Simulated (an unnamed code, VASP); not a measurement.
# InAg3 (Pm-3m) in two plane-wave programs, part 2 of 2

Wanted: the spread between two codes on one cell, functional and k mesh. The cell is taken from a series of runs on this material, whose earlier steps may have relaxed, scaled, displaced or heated it; both programs get it as it stands.

VASP 6.6.1 and the unnamed code.

So far: The structure; the unnamed code: relaxation of cell and atoms, PBEsol.

## 3. VASP: relaxation of cell and atoms, PBEsol

Level of this step: VASP Kohn-Sham DFT of a periodic cell, PBEsol, VASP PAW PBE potentials, recommended; plane waves and PAW (In_d, Ag) (VASP).

The same cell, functional, mesh and smearing now go to VASP, with its own data sets.

Lines of VASP's logs that name or quote its potential files are left out.

INCAR

```
SYSTEM = InAg3
PREC = Accurate ; ENCUT = 600
EDIFF = 1E-7 ; ISMEAR = -1
SIGMA = 0.05 ; LREAL = .FALSE.
LASPH = .TRUE. ; NELM = 60
ALGO = Normal ; ISIF = 3
LWAVE = .FALSE. ; LCHARG = .FALSE.
GGA = PS ; IBRION = 2
NSW = 80 ; EDIFFG = -0.01
```

POSCAR

```
InAg3
1.0
    4.1870447000      0.0000000000      0.0000000000
    0.0000000000      4.1870447000      0.0000000000
    0.0000000000      0.0000000000      4.1870447000
In Ag
1 3
Direct
    0.0000000000      0.0000000000      0.0000000000
    0.0000000000      0.5000000000      0.5000000000
    0.5000000000      0.5000000000      0.0000000000
    0.5000000000      0.0000000000      0.5000000000
```

KPOINTS

```
Automatic mesh
0
G
  9 9 9
  0 0 0
```

PAW data sets: In_d and Ag (PBE family, release 64).

Command:

```
mpirun -np 1 vasp_std > vasp.out
```

Numbers of over 12 decimals in the logs are rounded to 6 here.

What it wrote:

```text
[banner, memory and clock lines left out]
POSCAR found type information on POSCAR InAg
 POSCAR found :  2 types and       4 ions
|                                                                             |
|                                                                             |
|     You enforced a specific xc type in the INCAR file but a different       |
|     [... a line on the potential file left out ...]
|     I HOPE YOU KNOW WHAT YOU ARE DOING!                                     |
|                                                                             |

 LDA part: xc-table for (Slater+PW92), standard interpolation
 POSCAR, INCAR and KPOINTS ok, starting setup
 FFT: planning ... GRIDC
 FFT: planning ... GRID_SOFT
 FFT: planning ... GRID
 WAVECAR not read
 entering main loop
N       E                     dE             d eps       ncg     rms          rms(c)
DAV:   1     0.427646479440E+03    0.42765E+03   -0.24934E+04  1898   0.227E+03
DAV:   2     0.167478761322E+02   -0.41090E+03   -0.39569E+03  1991   0.503E+02
DAV:   3    -0.135379034558E+02   -0.30286E+02   -0.29151E+02  2025   0.135E+02
DAV:   4    -0.144118797216E+02   -0.87398E+00   -0.86414E+00  2091   0.215E+01
DAV:   5    -0.144433385393E+02   -0.31459E-01   -0.31446E-01  2509   0.442E+00    0.987E+00
DAV:   6    -0.131593988209E+02    0.12839E+01   -0.57622E+00  1952   0.205E+01    0.610E+00
DAV:   7    -0.131211290592E+02    0.38270E-01   -0.13120E-01  2214   0.396E+00    0.337E+00
DAV:   8    -0.131029815236E+02    0.18148E-01   -0.26623E-02  2509   0.188E+00    0.380E-01
DAV:   9    -0.131020113362E+02    0.97019E-03   -0.40802E-03  2465   0.882E-01    0.164E-01
DAV:  10    -0.131020145402E+02   -0.32040E-05   -0.28959E-04  2259   0.163E-01    0.491E-02
DAV:  11    -0.131020118650E+02    0.26751E-05   -0.25826E-05  2491   0.640E-02    0.201E-02
DAV:  12    -0.131020128710E+02   -0.10059E-05   -0.13928E-06  2569   0.115E-02    0.231E-03
DAV:  13    -0.131020127930E+02    0.78034E-07   -0.66033E-08  1172   0.219E-03
   1 F= -.13102013E+02 E0= -.13092551E+02  d E =-.131020E+02
       N       E                     dE             d eps       ncg     rms          rms(c)
DAV:   1    -0.149653761935E+02   -0.18634E+01   -0.33300E+01  2050   0.637E+01    0.904E+00
DAV:   2    -0.132100805627E+02    0.17553E+01   -0.64475E+00  2004   0.264E+01    0.245E+00
DAV:   3    -0.131365378452E+02    0.73543E-01   -0.20396E-01  2436   0.571E+00    0.142E+00
DAV:   4    -0.131212892310E+02    0.15249E-01   -0.25134E-02  2672   0.194E+00    0.765E-01
DAV:   5    -0.131195225655E+02    0.17667E-02   -0.31957E-03  1918   0.444E-01    0.875E-02
DAV:   6    -0.131194747050E+02    0.47861E-04   -0.38455E-04  2450   0.237E-01    0.512E-02
DAV:   7    -0.131194628794E+02    0.11826E-04   -0.43861E-05  2234   0.626E-02    0.330E-02
DAV:   8    -0.131194665590E+02   -0.36796E-05   -0.58485E-06  1958   0.169E-02    0.305E-03
DAV:   9    -0.131194662863E+02    0.27266E-06   -0.18253E-07  1917   0.358E-03    0.284E-03
DAV:  10    -0.131194662710E+02    0.15260E-07   -0.35950E-08  1032   0.253E-03
   2 F= -.13119466E+02 E0= -.13110244E+02  d E =-.174535E-01
       N       E                     dE             d eps       ncg     rms          rms(c)
DAV:   1    -0.133544292373E+02   -0.23496E+00   -0.43218E+00  2047   0.243E+01    0.315E+00
DAV:   2    -0.131408725694E+02    0.21356E+00   -0.69585E-01  2010   0.878E+00    0.106E+00
DAV:   3    -0.131304325219E+02    0.10440E-01   -0.27495E-02  2432   0.190E+00    0.643E-01
DAV:   4    -0.131280841729E+02    0.23483E-02   -0.48229E-03  2566   0.899E-01    0.181E-01
DAV:   5    -0.131279476170E+02    0.13656E-03   -0.96589E-04  2203   0.349E-01    0.645E-02
DAV:   6    -0.131279078966E+02    0.39720E-04   -0.12481E-04  2049   0.103E-01    0.265E-02
DAV:   7    -0.131279036606E+02    0.42360E-05   -0.98712E-06  2418   0.340E-02    0.205E-02
DAV:   8    -0.131279011662E+02    0.24943E-05   -0.69000E-06  2497   0.258E-02    0.521E-03
DAV:   9    -0.131279011347E+02    0.31578E-07   -0.10619E-06  2092   0.833E-03    0.498E-03
DAV:  10    -0.131279011563E+02   -0.21613E-07   -0.79016E-08   996   0.301E-03
   3 F= -.13127901E+02 E0= -.13118482E+02  d E =-.258884E-01
[... lines that VASP prints between these steps are left out, but for these:]
 reached required accuracy - stopping structural energy minimisation
```

OUTCAR, selected parts (step 3):

```text
 ion  position               nearest neighbor table
   1  0.000  0.000  0.000-   2 2.96   3 2.96   4 2.96   2 2.96   4 2.96   2 2.96   3 2.96   2 2.96
                             3 2.96   4 2.96   4 2.96   3 2.96
   2  0.000  0.500  0.500-   1 2.96   3 2.96   4 2.96   1 2.96   3 2.96   1 2.96   4 2.96   1 2.96
                             3 2.96   4 2.96   3 2.96   4 2.96
   3  0.500  0.500  0.000-   1 2.96   2 2.96   4 2.96   2 2.96   4 2.96   1 2.96   4 2.96   4 2.96
                             1 2.96   2 2.96   2 2.96   1 2.96
   4  0.500  0.000  0.500-   1 2.96   2 2.96   3 2.96   1 2.96   3 2.96   2 2.96   3 2.96   3 2.96
                             1 2.96   2 2.96   1 2.96   2 2.96

----------------------------------------------------------------------------------------

  volume of cell :      73.4045

  direct lattice vectors                    reciprocal lattice vectors
     4.187044700  0.000000000  0.000000000     0.238831938  0.000000000  0.000000000
     0.000000000  4.187044700  0.000000000     0.000000000  0.238831938  0.000000000
     0.000000000  0.000000000  4.187044700     0.000000000  0.000000000  0.238831938

 Following reciprocal coordinates:
            Coordinates               Weight
  0.000000  0.000000  0.000000      1.000000
  0.111111  0.000000  0.000000      6.000000
  0.222222  0.000000  0.000000      6.000000
  0.333333  0.000000  0.000000      6.000000
  0.444444  0.000000  0.000000      6.000000
  0.111111  0.111111  0.000000     12.000000
  0.222222  0.111111  0.000000     24.000000
  0.333333  0.111111  0.000000     24.000000
  0.444444  0.111111  0.000000     24.000000
  0.222222  0.222222  0.000000     12.000000
  0.333333  0.222222  0.000000     24.000000
  0.444444  0.222222  0.000000     24.000000
  0.333333  0.333333  0.000000     12.000000
  0.444444  0.333333  0.000000     24.000000
[...]
10       3.3271      2.00000
     11       3.3707      2.00000
     12       3.5588      2.00000
     13       4.1996      2.00000
     14       4.5198      2.00000
     15       4.6881      2.00000
     16       5.0632      2.00000
     17       5.1262      2.00000
     18       5.1934      2.00000
     19       5.2214      2.00000
     20       5.4241      2.00000
     21       5.8233      2.00000
     22       7.3120      2.00000
     23       9.2894      1.00242
     24       9.4932      0.03358
     25      13.8549      0.00000
     26      14.8635      0.00000
     27      15.0686      0.00000

 k-point    18 :       0.3333    0.1111    0.1111
  band No.  band energies     occupation
      1      -5.4653      2.00000
      2      -5.4506      2.00000
      3      -5.4453      2.00000
      4      -5.4438      2.00000
      5      -5.4227      2.00000
      6       0.9412      2.00000
      7       2.9190      2.00000
      8       3.1486      2.00000
      9       3.2660      2.00000
     10       3.4238      2.00000
     11       3.4683      2.00000
     12       3.7762      2.00000
     13       4.1397      2.00000
     14       4.3633      2.00000
     15       4.6479      2.00000
     16       4.6948      2.00000
     17       4.8731      2.00000
     18       4.9157      2.00000
     19       5.1599      2.00000
     20       5.3213      2.00000
     21       5.7925      2.00000
     22       6.1513      2.00000
     23      10.1142      0.00000
     24      10.3224      0.00000
     25      13.2430      0.00000
     26      13.8174      0.00000
     27      14.7089      0.00000

 k-point    19 :       0.4444    0.1111    0.1111
  band No.  band energies     occupation
      1      -5.4584      2.00000
      2      -5.4485      2.00000
      3      -5.4431      2.00000
      4      -5.4428      2.00000
      5      -5.4050      2.00000
      6       1.5057      2.00000
      7       2.6765      2.00000
      8       3.2173      2.00000
      9       3.3708      2.00000
     10       3.3981      2.00000
     11       3.6004      2.00000
     12       3.9746      2.00000
     13       4.1275      2.00000
     14       4.1912      2.00000
     15       4.3352      2.00000
     16       4.6602      2.00000
     17       4.8278      2.00000
     18       4.8898      2.00000
     19       4.9769      2.00000
     20       5.2920      2.00000
     21       5.3739      2.00000
     22       5.7796      2.00000
     23      10.9332      0.00000
     24      11.1631      0.00000
     25      12.3985      0.00000
     26      12.7871      0.00000
     27      14.7323      0.00000

 k-point    20 :       0.2222    0.2222    0.1111
  band No.  band energies     occupation
      1      -5.4654      2.00000
      2      -5.4536      2.00000
      3      -5.4476      2.00000
      4      -5.4434      2.00000
      5      -5.4334      2.00000
      6       0.7351      2.00000
      7       2.8525      2.00000
      8       3.1981      2.00000
      9       3.3705      2.00000
     10       3.3870      2.00000
     11       3.5377      2.00000
     12       3.5751      2.00000
     13       4.0426      2.00000
     14       4.5091      2.00000
     15       4.6202      2.00000
     16       4.8410      2.00000
     17       5.0069      2.00000
     18       5.1239      2.00000
     19       5.1762      2.00000
     20       5.1776      2.00000
     21       5.7588      2.00000
     22       7.6129      2.00000
     23       8.2291      2.00000
     24       9.9417      0.00000
     25      13.2173      0.00000
     26      14.8447      0.00000
     27      15.2826      0.00000

 [... further k-points ...]

------------------------ aborting loop because EDIFF is reached ----------------------------------------

  FORCE on cell =-STRESS in cart. coord.  units (eV):
  Direction    XX          YY          ZZ          XY          YZ          ZX
  --------------------------------------------------------------------------------------
  augment   434.21250   434.21250   434.21250     0.00000    -0.00000     0.00000
  -------------------------------------------------------------------------------------
  Total       -0.0013404     -0.0013404     -0.0013404     -0.0000000     -0.0000000      0.0000000
  in kB       -0.0302829     -0.0302829     -0.0302829     -0.0000000     -0.0000000      0.0000000
  external PRESSURE =      -0.0302829 kB  Pullay stress =       0.0000000 kB

 VOLUME and BASIS-vectors are now :
 -----------------------------------------------------------------------------
  energy-cutoff  :      600.00
  volume of cell :       70.91
      direct lattice vectors                 reciprocal lattice vectors
     4.139149290 -0.000000000 -0.000000000     0.241595538 -0.000000000 -0.000000000
     0.000000000  4.139149290 -0.000000000     0.000000000  0.241595538 -0.000000000
     0.000000000  0.000000000  4.139149290     0.000000000  0.000000000  0.241595538

 POSITION                                       TOTAL-FORCE (eV/Angst)
 -----------------------------------------------------------------------------------
      0.00000      0.00000      0.00000        -0.000000     -0.000000      0.000000
      0.00000      2.06957      2.06957         0.000000      0.000000      0.000000
      2.06957      2.06957     -0.00000        -0.000000     -0.000000      0.000000
      2.06957      0.00000      2.06957        -0.000000      0.000000      0.000000
 -----------------------------------------------------------------------------------
    total drift:                                0.000000      0.000000      0.000000

  FREE ENERGIE OF THE ION-ELECTRON SYSTEM (eV)
  ---------------------------------------------------
  free  energy   TOTEN  =       -13.1279011563 eV

  energy  without entropy=      -13.1090624096  energy(sigma->0) =      -13.11848178

 reached required accuracy - stopping structural energy minimisation

[... 4 further parts left out ...]
```

CONTCAR:

```
InAg3
   1.00000000000000
     4.1391492896931785   -0.0000000000000000   -0.0000000000000000
     0.0000000000000000    4.1391492896931785   -0.0000000000000000
     0.0000000000000000    0.0000000000000000    4.1391492896931785
  In              Ag
     1     3
Direct
     0.0000000000000000    0.0000000000000000    0.0000000000000000
     0.0000000000000000    0.5000000000000000    0.5000000000000000
     0.5000000000000000    0.5000000000000000    0.0000000000000000
     0.5000000000000000    0.0000000000000000    0.5000000000000000
```

## 4. Comparison

Known differences besides the potentials themselves: the data sets hold 70 valence electrons in the unnamed code (on its PAW soft_1 files) and 46 in VASP; the cutoff is 420 eV in the unnamed code and 600 eV in VASP; the unnamed code makes its cores anew for this functional, VASP keeps those of its PBE data sets; the unnamed code adds a Pulay correction to the stress that steers its cell, VASP none. Total energies have different zeros and are not compared.

Compared:

| quantity | unnamed code | VASP | difference |
| --- | --- | --- | --- |
| volume (Å³) | 70.96 | 70.91 | +0.07 % |
| edge a after relaxation, in the typed setting (Å) | 4.140 | 4.139 | +0.02 % |

## 5. Outcome

```
difference in volume (relaxation of cell and atoms, PBEsol) : 0.069 %
```

What this shows: The difference in volume is 0.069 % (relaxation of cell and atoms, PBEsol), within the 1.2 % picked in this series as the mark of a large difference, as far as the stopping tolerances let one tell. The data sets hold unlike numbers of valence electrons (70 in the unnamed code and 46 in VASP), so part of the differences may come from the potentials. Such differences can come from data sets, numerical settings and the points named under the comparisons, not from the functional's error against experiment.

[Lines on the potential files, build, host, timing and source positions are cut from VASP's logs without a mark.]

[Logs are printed without paths, hosts, clocks, repeated set-up lines and the standing remarks that a program may print on its own settings, such as how far it seeks lower states.]

[Hosts, paths, dates, database ids (printed as entryN), source tags and the programs' standing remarks are cut or masked in the printed files.]

[VASP runs that did not converge can be left out without a line of their own.]
